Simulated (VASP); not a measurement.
# CaPd3O4 (Pm-3n) in VASP: single point with r2SCAN

Aim: the single point of CaPd3O4 with r2SCAN.

Everything below comes from runs of VASP 6.6.1. Logs are shortened: lines on timing, memory, paths and dates and some standing lists are left out, and cuts for length are marked.

## (1) The cell of the first run

The structure is cubic, space group Pm-3n (No. 223). The conventional cell has a = 5.792 Å, b = 5.792 Å, c = 5.792 Å, α = 90.00°, β = 90.00°, γ = 90.00°. Ca (site symmetry m-3) has 8 O at 2.51 Å and 12 Pd at 3.24 Å within 3.3 Å. Within 2.7 Å of Pd (site symmetry -4m2) lie 4 O at 2.05 Å. O (site symmetry 32) has 3 Pd at 2.05 Å and 2 Ca at 2.51 Å within 2.7 Å.

## (2) Single point, r2SCAN

Contents of POSCAR:

```
CaPd3O4
1.0
    5.7917531100      0.0000000000      0.0000000000
    0.0000000000      5.7917531100      0.0000000000
    0.0000000000      0.0000000000      5.7917531100
Ca Pd O
2 6 8
Direct
    0.0000000000      0.0000000000      0.0000000000
    0.5000000000      0.5000000000      0.5000000000
    0.2500000000      0.0000000000      0.5000000000
    0.5000000000      0.7500000000      0.0000000000
    0.7500000000      0.0000000000      0.5000000000
    0.5000000000      0.2500000000      0.0000000000
    0.0000000000      0.5000000000      0.7500000000
    0.0000000000      0.5000000000      0.2500000000
    0.2500000000      0.2500000000      0.2500000000
    0.2500000000      0.7500000000      0.7500000000
    0.7500000000      0.7500000000      0.2500000000
    0.7500000000      0.2500000000      0.7500000000
    0.7500000000      0.7500000000      0.7500000000
    0.7500000000      0.2500000000      0.2500000000
    0.2500000000      0.2500000000      0.7500000000
    0.2500000000      0.7500000000      0.2500000000
```

Contents of INCAR.step1:

```
SYSTEM = CaPd3O4
PREC     = Accurate       ! precision mode
ENCUT    = 520            ! plane-wave cutoff, eV
ISMEAR   = -1             ! smearing method
SIGMA    = 0.0136         ! smearing width, eV
LREAL    = Auto         
LASPH    = .True.         ! aspherical terms in the spheres
NELM     = 100            ! most SCF steps
NBANDS   = 78             ! bands
GGA      = PE             ! functional
ALGO     = Normal         ! electronic algorithm
EDIFF    = 1E-4           ! SCF threshold, eV
LWAVE    = .True.         ! write WAVECAR
LCHARG   = .False.        ! write CHGCAR
```

Contents of INCAR.step2:

```
SYSTEM = CaPd3O4
PREC     = Accurate       ! precision mode
ENCUT    = 520            ! plane-wave cutoff, eV
EDIFF    = 1E-6           ! SCF threshold, eV
ISMEAR   = -1             ! smearing method
SIGMA    = 0.0136         ! smearing width, eV
LREAL    = Auto         
LASPH    = .True.         ! aspherical terms in the spheres
NELM     = 100            ! most SCF steps
ALGO     = Normal         ! electronic algorithm
ISIF     = 2              ! what is computed and relaxed
LWAVE    = .False.        ! write WAVECAR
LCHARG   = .False.        ! write CHGCAR
METAGGA  = R2SCAN         ! meta-GGA
LMIXTAU  = .True.       
NBANDS   = 78             ! bands
ISTART   = 1
```

Contents of KPOINTS:

```
Automatic mesh
0
Gamma
  5 5 5
  0 0 0
```

Potentials or basis: VASP PAW PBE potentials, release 64 (Ca_sv, Pd, O).

On the command line:

```sh
cat potpaw_PBE.64/Ca_sv/POTCAR potpaw_PBE.64/Pd/POTCAR potpaw_PBE.64/O/POTCAR > POTCAR
cp INCAR.step1 INCAR
mpirun -np 1 vasp_std > vasp.out
cp INCAR.step2 INCAR
mpirun -np 1 vasp_std > vasp.out
```

OUTCAR:

```text
SYSTEM = CaPd3O4
   PREC = Accurate
   ENCUT = 520
   EDIFF = 1E-6
   ISMEAR = -1
   LREAL = Auto
   LASPH = .True.
   NELM = 100
   ISIF = 2
   METAGGA = R2SCAN
   ISTART = 1

 ion  position               nearest neighbor table
   1  0.000  0.000  0.000-   9 2.51  10 2.51  11 2.51  12 2.51  13 2.51  14 2.51  15 2.51  16 2.51
                             5 3.24   6 3.24   7 3.24   8 3.24   3 3.24   4 3.24   3 3.24   5 3.24
   2  0.500  0.500  0.500-   9 2.51  10 2.51  11 2.51  12 2.51  13 2.51  14 2.51  15 2.51  16 2.51
                             5 3.24   6 3.24   7 3.24   8 3.24   3 3.24   4 3.24   4 3.24   6 3.24
   3  0.250  0.000  0.500-   9 2.05  10 2.05  15 2.05  16 2.05   5 2.90   5 2.90   1 3.24   1 3.24
                             2 3.24   2 3.24
   4  0.500  0.750  0.000-  10 2.05  11 2.05  13 2.05  16 2.05   6 2.90   6 2.90   1 3.24   2 3.24
                             2 3.24   1 3.24
   5  0.750  0.000  0.500-  11 2.05  12 2.05  13 2.05  14 2.05   3 2.90   3 2.90   1 3.24   1 3.24
                             2 3.24   2 3.24
   6  0.500  0.250  0.000-   9 2.05  12 2.05  14 2.05  15 2.05   4 2.90   4 2.90   1 3.24   2 3.24
                             2 3.24   1 3.24
   7  0.000  0.500  0.750-  10 2.05  12 2.05  13 2.05  15 2.05   8 2.90   8 2.90   1 3.24   2 3.24
                             1 3.24   2 3.24
   8  0.000  0.500  0.250-   9 2.05  11 2.05  14 2.05  16 2.05   7 2.90   7 2.90   1 3.24   2 3.24
                             1 3.24   2 3.24
   9  0.250  0.250  0.250-   3 2.05   6 2.05   8 2.05   2 2.51   1 2.51
  10  0.250  0.750  0.750-   3 2.05   4 2.05   7 2.05   2 2.51   1 2.51
  11  0.750  0.750  0.250-   4 2.05   5 2.05   8 2.05   2 2.51   1 2.51
  12  0.750  0.250  0.750-   5 2.05   6 2.05   7 2.05   2 2.51   1 2.51
  13  0.750  0.750  0.750-   4 2.05   5 2.05   7 2.05   2 2.51   1 2.51
  14  0.750  0.250  0.250-   5 2.05   6 2.05   8 2.05   2 2.51   1 2.51
  15  0.250  0.250  0.750-   3 2.05   6 2.05   7 2.05   2 2.51   1 2.51
  16  0.250  0.750  0.250-   3 2.05   4 2.05   8 2.05   2 2.51   1 2.51

  LATTYP: Found a simple cubic cell.
 ALAT       =     5.7917531100

  Lattice vectors:

 A1 = (   5.7917531100,   0.0000000000,   0.0000000000)
 A2 = (   0.0000000000,   5.7917531100,   0.0000000000)
 A3 = (   0.0000000000,   0.0000000000,   5.7917531100)

Analysis of symmetry for initial positions (statically):
=====================================================================
 Subroutine PRICEL returns:
 Original cell was already a primitive cell.

 Routine SETGRP: Setting up the symmetry group for a
 simple cubic supercell.

 Subroutine GETGRP returns: Found 48 space group operations
 (whereof 24 operations were pure point group operations)
 out of a pool of 48 trial point group operations.
[... 138 lines left out ...]
   POTIM  = 0.5000    time-step for ionic-motion
   TEBEG  =    0.0;   TEEND  =   0.0 temperature during run
   PSTRESS=    0.0 pullay stress
   NELECT =     128.0000    total number of electrons
   NUPDOWN=      -1.0000    fix difference up-down
   EMIN   =  10.00;   EMAX   =-10.00  energy-range for DOS
   EFERMI =   0.00;   METHOD = LEGACY
   ISMEAR =    -1;   SIGMA  =   0.01  broadening in eV -4-tet -1-fermi 0-gaus
   EFERMI_NEDOS =   21; number of points for ismear=-14 and -15
   IALGO  =     38    algorithm
   IMIX   =      4    mixing-type and parameters
     AMIX     =   0.40;   BMIX     =  1.00
     AMIX_MAG =   1.60;   BMIX_MAG =  1.00
  volume/ion in A,a.u.               =      12.14        81.94
  Fermi-wavevector in a.u.,A,eV,Ry     =   1.424519  2.691950 27.609665  2.029253
  Thomas-Fermi vector in A             =   2.545001
   LORBIT       =      0    0 simple, 1 ext, 2 COOP (PROOUT), +10 PAW based schemes
   METAGGA = R2SCAN    functional components
   LHFCALC =     F    Hartree Fock is set to
   AEXX    =    0.0000 exact exchange contribution
   IVDW    =     0    specifies the selected vdW correction
   LEPSILON=     F    determine dielectric tensor
   LRPA    =     F    only Hartree local field effects (RPA)
 non-spin polarized calculation
  energy-cutoff  :      520.00
  volume of cell :      194.28
 maximum number of plane-waves:      5262
 NGX is ok and might be reduce to    48
   NGX = 21   NGY = 21   NGZ = 21

 number of electron     127.9999973 magnetization

 Free energy of the ion-electron system (eV)
  ---------------------------------------------------
  ext. energy  EPLUGINS =         0.00000000
  ---------------------------------------------------
  free energy    TOTEN  =      -221.46646296 eV

  energy without entropy =     -221.46411050  energy(sigma->0) =     -221.46528673

 E-fermi :   6.6570     XC(G=0): -12.5649

 val. band max:        6.6507661719   @ k =   0.2000   0.0000   0.0000
 cond. band min:       6.6991583122   @ k =   0.2000   0.2000   0.0000
 fundamental gap:      0.0483921403
 Fermi energy:         6.6569518107

 k-point     1 :       0.0000    0.0000    0.0000
  band No.  band energies     occupation
      1     -34.7440      2.00000
      2     -34.7416      2.00000
      3     -15.2839      2.00000
      4     -15.2839      2.00000
      5     -15.2839      2.00000
      6     -14.9613      2.00000
[... 779 lines left out ...]
     75      12.3844      0.00000
     76      12.5889      0.00000
 [bands above 76 left out]

------------------------ aborting loop because EDIFF is reached ----------------------------------------

  FORCE on cell =-STRESS in cart. coord.  units (eV):
  Direction    XX          YY          ZZ          XY          YZ          ZX
  --------------------------------------------------------------------------------------
  -------------------------------------------------------------------------------------
  Total       -2.5199376     -2.5199376     -2.5199376      0.0000000      0.0000000      0.0000000
  in kB      -20.7811818    -20.7811818    -20.7811818      0.0000000      0.0000000      0.0000000
  external PRESSURE =     -20.7811818 kB  Pullay stress =       0.0000000 kB

 VOLUME and BASIS-vectors are now :
 -----------------------------------------------------------------------------
  energy-cutoff  :      520.00
  volume of cell :      194.28
      direct lattice vectors                 reciprocal lattice vectors
     5.791753110  0.000000000  0.000000000     0.172659293  0.000000000  0.000000000
     0.000000000  5.791753110  0.000000000     0.000000000  0.172659293  0.000000000
     0.000000000  0.000000000  5.791753110     0.000000000  0.000000000  0.172659293

 POSITION                                       TOTAL-FORCE (eV/Angst)
 -----------------------------------------------------------------------------------
      0.00000      0.00000      0.00000         0.000000      0.000000      0.000000
      2.89588      2.89588      2.89588         0.000000      0.000000      0.000000
      1.44794      0.00000      2.89588        -0.000000     -0.000000     -0.000000
      2.89588      4.34381      0.00000         0.000000      0.000000      0.000000
      4.34381      0.00000      2.89588         0.000000      0.000000      0.000000
      2.89588      1.44794      0.00000        -0.000000      0.000000     -0.000000
[... 8 lines left out ...]
      1.44794      1.44794      4.34381         0.000000      0.000000      0.000000
      1.44794      4.34381      1.44794         0.000000     -0.000000      0.000000
 -----------------------------------------------------------------------------------
    total drift:                                0.000000     -0.000000      0.000000

  FREE ENERGIE OF THE ION-ELECTRON SYSTEM (eV)
  ---------------------------------------------------
  free  energy   TOTEN  =      -221.4664629561 eV

  energy  without entropy=     -221.4641105010  energy(sigma->0) =     -221.46528673
```

OUTCAR.step1:

```text
SYSTEM = CaPd3O4
   PREC = Accurate
   ENCUT = 520
   ISMEAR = -1
   LREAL = Auto
   LASPH = .True.
   NELM = 100
[... 1051 lines left out ...]
      2.89588      1.44794      0.00000        -0.000000      0.000000      0.000000
[... 8 lines left out ...]
      1.44794      1.44794      4.34381        -0.000000     -0.000000     -0.000000
      1.44794      4.34381      1.44794        -0.000000     -0.000000      0.000000
 -----------------------------------------------------------------------------------
    total drift:                                0.000000     -0.000000      0.000000

  FREE ENERGIE OF THE ION-ELECTRON SYSTEM (eV)
  ---------------------------------------------------
  free  energy   TOTEN  =       -93.8358273575 eV

  energy  without entropy=      -93.8318977203  energy(sigma->0) =      -93.83386254
```

OSZICAR.step1:

```text
N       E                     dE             d eps       ncg     rms          rms(c)
DAV:   1     0.117499667539E+04    0.11750E+04   -0.67585E+04  1560   0.166E+03
DAV:   2     0.739855129467E+01   -0.11676E+04   -0.11120E+04  1650   0.429E+02
DAV:   3    -0.105591016343E+03   -0.11299E+03   -0.11033E+03  2172   0.128E+02
DAV:   4    -0.109094061209E+03   -0.35030E+01   -0.34750E+01  2152   0.211E+01
DAV:   5    -0.109255047672E+03   -0.16099E+00   -0.16084E+00  2444   0.364E+00    0.418E+01
DAV:   6    -0.965334538503E+02    0.12722E+02   -0.10140E+02  1840   0.483E+01    0.241E+01
DAV:   7    -0.938474879135E+02    0.26860E+01   -0.15832E+01  1780   0.273E+01    0.153E+01
DAV:   8    -0.940434872224E+02   -0.19600E+00   -0.52722E+00  1848   0.867E+00    0.394E+00
DAV:   9    -0.938536802904E+02    0.18981E+00   -0.51904E-01  1850   0.352E+00    0.129E+00
DAV:  10    -0.938347223243E+02    0.18958E-01   -0.19441E-01  1924   0.172E+00    0.352E-01
DAV:  11    -0.938357691900E+02   -0.10469E-02   -0.10971E-02  2110   0.362E-01    0.158E-01
DAV:  12    -0.938358273575E+02   -0.58168E-04   -0.77476E-04  1836   0.169E-01
   1 F= -.93835827E+02 E0= -.93833863E+02  d E =-.392964E-02
```

It took 11 min on 1 thread of Intel Xeon Platinum 8259CL at 2.50GHz (Skylake/Cascade Lake), shared host; peak memory 0.4 GiB.

Results:

* Free energy: -221.4665 eV
* Pressure: -2.1 GPa
* Band gap on the k mesh: zero (bands 64 and 65 overlap by 0.05 eV)

Levels at points of the mesh, in eV from the Fermi level:
| k point | band 61 | band 62 | band 63 | band 64 | band 65 | band 66 | band 67 | band 68 |
| --- | --- | --- | --- | --- | --- | --- | --- | --- |
| (0.00, 0.00, 0.00) | -0.94 | -0.88 | 0.04 | 0.04 | 0.04 | 1.86 | 1.86 | 1.86 |

Caveat: the PAW data sets were made with another functional, which shifts forces and pressure a little.
